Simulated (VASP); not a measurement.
# LuH2: how cutoff and mesh change the relaxed cell, part 2 of 2

How far does the relaxed cell of LuH2 depend on cutoff and k mesh? The starting structure is a measured crystal structure from the Crystallography Open Database. The first relaxation on each setting starts from this cell expanded by 3 % in volume.

VASP 6.6.1.

Results so far: reference 10.15 Å³ an atom; a cutoff of 250 eV 9.97 Å³ an atom; a 7×7×7 mesh 10.15 Å³ an atom.

## 5. Relaxation with a cutoff of 600 eV (continued)

Level of this step: PBEsol, 4f electrons in the core; plane waves and PAW (Lu_3, H) (VASP).

Parts of OUTCAR (step 5):

```text
  Total       -0.0039528     -0.0039528     -0.0039528     -0.0000000     -0.0000000     -0.0000000
  in kB       -0.2073527     -0.2073527     -0.2073527     -0.0000000     -0.0000000     -0.0000000
  external PRESSURE =      -0.2073527 kB  Pullay stress =       0.0000000 kB

 POSITION                                       TOTAL-FORCE (eV/Angst)
 -----------------------------------------------------------------------------------
      0.00000      0.00000      0.00000        -0.000000      0.000000     -0.000000
      3.72147      3.72147      3.72147        -0.000000     -0.000000     -0.000000
      1.24049      1.24049      1.24049         0.000000      0.000000      0.000000
 -----------------------------------------------------------------------------------
    total drift:                               -0.000000     -0.000000      0.000000

  FREE ENERGIE OF THE ION-ELECTRON SYSTEM (eV)
  ---------------------------------------------------
  free  energy   TOTEN  =       -13.6993817027 eV

  energy  without entropy=      -13.6997511685  energy(sigma->0) =      -13.69950486

[... 2 parts as in an earlier step ...]

[... 2 further parts left out ...]
[key lines of the parts left out:]
E-fermi :   3.0904
```

With a cutoff of 600 eV the cell ends at 10.181 Å³ an atom, +0.28 % from the reference.

## 6. Relaxation with an 18×18×18 mesh

Against step 2 the input has an 18×18×18 mesh. This run starts from the cell of an earlier relaxation, which isn't shown; the restart sets up the plane waves anew.

The input, INCAR:

```
SYSTEM = LuH2
PREC = Accurate
ENCUT = 450
EDIFF = 1E-06
NELM = 100
ISMEAR = 1
SIGMA = 0.15
LREAL = .FALSE.
ALGO = Normal
GGA = PS
NBANDS = 11
LORBIT = 11
LWAVE = .FALSE.
LCHARG = .FALSE.
KPAR = 2
IBRION = 2
NSW = 50
ISIF = 3
EDIFFG = -0.004
```

The input, POSCAR:

```
LuH2
1.0
    0.0000000000      2.4794227414      2.4794227414
    2.4794227414      0.0000000000      2.4794227414
    2.4794227414      2.4794227414      0.0000000000
Lu H
1 2
Direct
    0.0000000000      0.0000000000      0.0000000000
    0.7500000000      0.7500000000      0.7500000000
    0.2500000000      0.2500000000      0.2500000000
```

The input, KPOINTS:

```
Automatic mesh
0
Gamma
18 18 18
0 0 0
```

The projector-augmented-wave data sets are Lu_3 and H (PBE family, release 64).

Started as:

```bash
mpirun -np 2 vasp_std
```

Output:

```text
[... set-up lines as in an earlier step ...]
 entering main loop
       N       E                     dE             d eps       ncg     rms          rms(c)
DAV:   1     0.131573400661E+02    0.13157E+02   -0.49572E+03  6748   0.959E+02
DAV:   2    -0.135285731223E+02   -0.26686E+02   -0.25535E+02  6934   0.381E+02
DAV:   3    -0.142240839666E+02   -0.69551E+00   -0.68957E+00  6818   0.490E+01
DAV:   4    -0.142283150928E+02   -0.42311E-02   -0.42288E-02  6784   0.176E+00
[...]
DAV:  10    -0.136937330169E+02    0.19847E-05   -0.16249E-04  7033   0.163E-01    0.864E-02
DAV:  11    -0.136937292709E+02    0.37460E-05   -0.18305E-05  7073   0.674E-02    0.859E-03
DAV:  12    -0.136937294439E+02   -0.17301E-06   -0.50094E-07  2778   0.723E-03
   1 F= -.13693729E+02 E0= -.13693752E+02  d E =-.136937E+02
[...]
N       E                     dE             d eps       ncg     rms          rms(c)
DAV:   1    -0.136937541871E+02   -0.24916E-04   -0.53194E-04  4440   0.728E-01    0.366E-02
DAV:   2    -0.136937420713E+02    0.12116E-04   -0.21682E-05  6763   0.883E-02    0.201E-02
DAV:   3    -0.136937367967E+02    0.52746E-05   -0.13193E-05  6630   0.850E-02    0.103E-02
DAV:   4    -0.136937368591E+02   -0.62450E-07   -0.34241E-07  2502   0.678E-03
   2 F= -.13693737E+02 E0= -.13693759E+02  d E =-.741521E-05
 trial-energy change:   -0.000007  1 .order   -0.000007   -0.000012   -0.000002
 step:   1.2428(harm=  1.2428)  dis= 0.00000  next Energy=   -13.693737 (dE=-0.736E-05)
 reached required accuracy - stopping structural energy minimisation
```

It took 11 s on 2 MPI ranks of Intel Xeon 6975P-C (Granite Rapids), shared host; peak memory 0.35 GiB; 20 s of CPU time.

From OUTCAR (step 6):

```text
  Total       -0.0030600     -0.0030600     -0.0030600      0.0000000      0.0000000      0.0000000
  in kB       -0.1609451     -0.1609451     -0.1609451      0.0000000      0.0000000      0.0000000
  external PRESSURE =      -0.1609451 kB  Pullay stress =       0.0000000 kB

 POSITION                                       TOTAL-FORCE (eV/Angst)
 -----------------------------------------------------------------------------------
      0.00000      2.47880      2.47880        -0.000000      0.000000      0.000000
      3.71820      3.71820      3.71820        -0.000000     -0.000000     -0.000000
      1.23940      1.23940      1.23940         0.000000      0.000000      0.000000
 -----------------------------------------------------------------------------------
    total drift:                               -0.000000     -0.000000      0.000000

  FREE ENERGIE OF THE ION-ELECTRON SYSTEM (eV)
  ---------------------------------------------------
  free  energy   TOTEN  =       -13.6937368591 eV

  energy  without entropy=      -13.6938025763  energy(sigma->0) =      -13.69375876

[... 1 part as in an earlier step ...]

[... 3 further parts left out ...]
[key lines of the parts left out:]
E-fermi :   3.1937
```

With an 18×18×18 mesh the cell ends at 10.154 Å³ an atom, +0.01 % from the reference.

## 7. Comparison

| run | volume (Å³/atom) | change (%) | pressure left (GPa) | core minutes |
| --- | --- | --- | --- | --- |
| reference | 10.153 | - | -0.02 | 0.653 |
| a cutoff of 250 eV | 9.968 | -1.82 | -0.02 | 0.307 |
| a 7×7×7 mesh | 10.148 | -0.04 | -0.02 | 0.3 |
| a cutoff of 600 eV | 10.181 | 0.28 | -0.02 | 0.92 |
| an 18×18×18 mesh | 10.154 | 0.01 | -0.02 | 1.53 |

Core minutes are wall time times ranks, summed over the relaxations behind a row (those for a bulk modulus apart), on shared hosts.

## 8. Outcome

```yaml
volume_of_the_reference: 10.15 Å³/atom
volume_against_the_reference_a_cutoff_of_250_ev: -1.82 %
volume_against_the_reference_a_7x7x7_mesh: -0.04 %
volume_against_the_reference_a_cutoff_of_600_ev: +0.28 %
volume_against_the_reference_an_18x18x18_mesh: +0.01 %
```

The volume moves most with a cutoff of 250 eV: -1.82 % against the reference (450 eV, 12×12×12 mesh). On finer settings it changes by +0.28 % with a cutoff of 600 eV and +0.01 % with an 18×18×18 mesh. The relaxations stop with up to 0.02 GPa left, which at a bulk modulus of 50 GPa, to name a scale, is 0.04 % of the volume. A cell that shrinks at the lower cutoff is the usual mark of Pulay stress, the error that a plane-wave basis makes when it is kept while the volume changes. Further runs on this material are not shown.

[Lines on the potential files, build, host, timing and source positions are cut from VASP's logs without a mark.]

[Logs are printed without paths, hosts, clocks, repeated set-up lines and the standing remarks that a program may print on its own settings, such as how far it seeks lower states.]

[Hosts, paths, dates, database ids (printed as entryN), source tags and the programs' standing remarks are cut or masked in the printed files.]
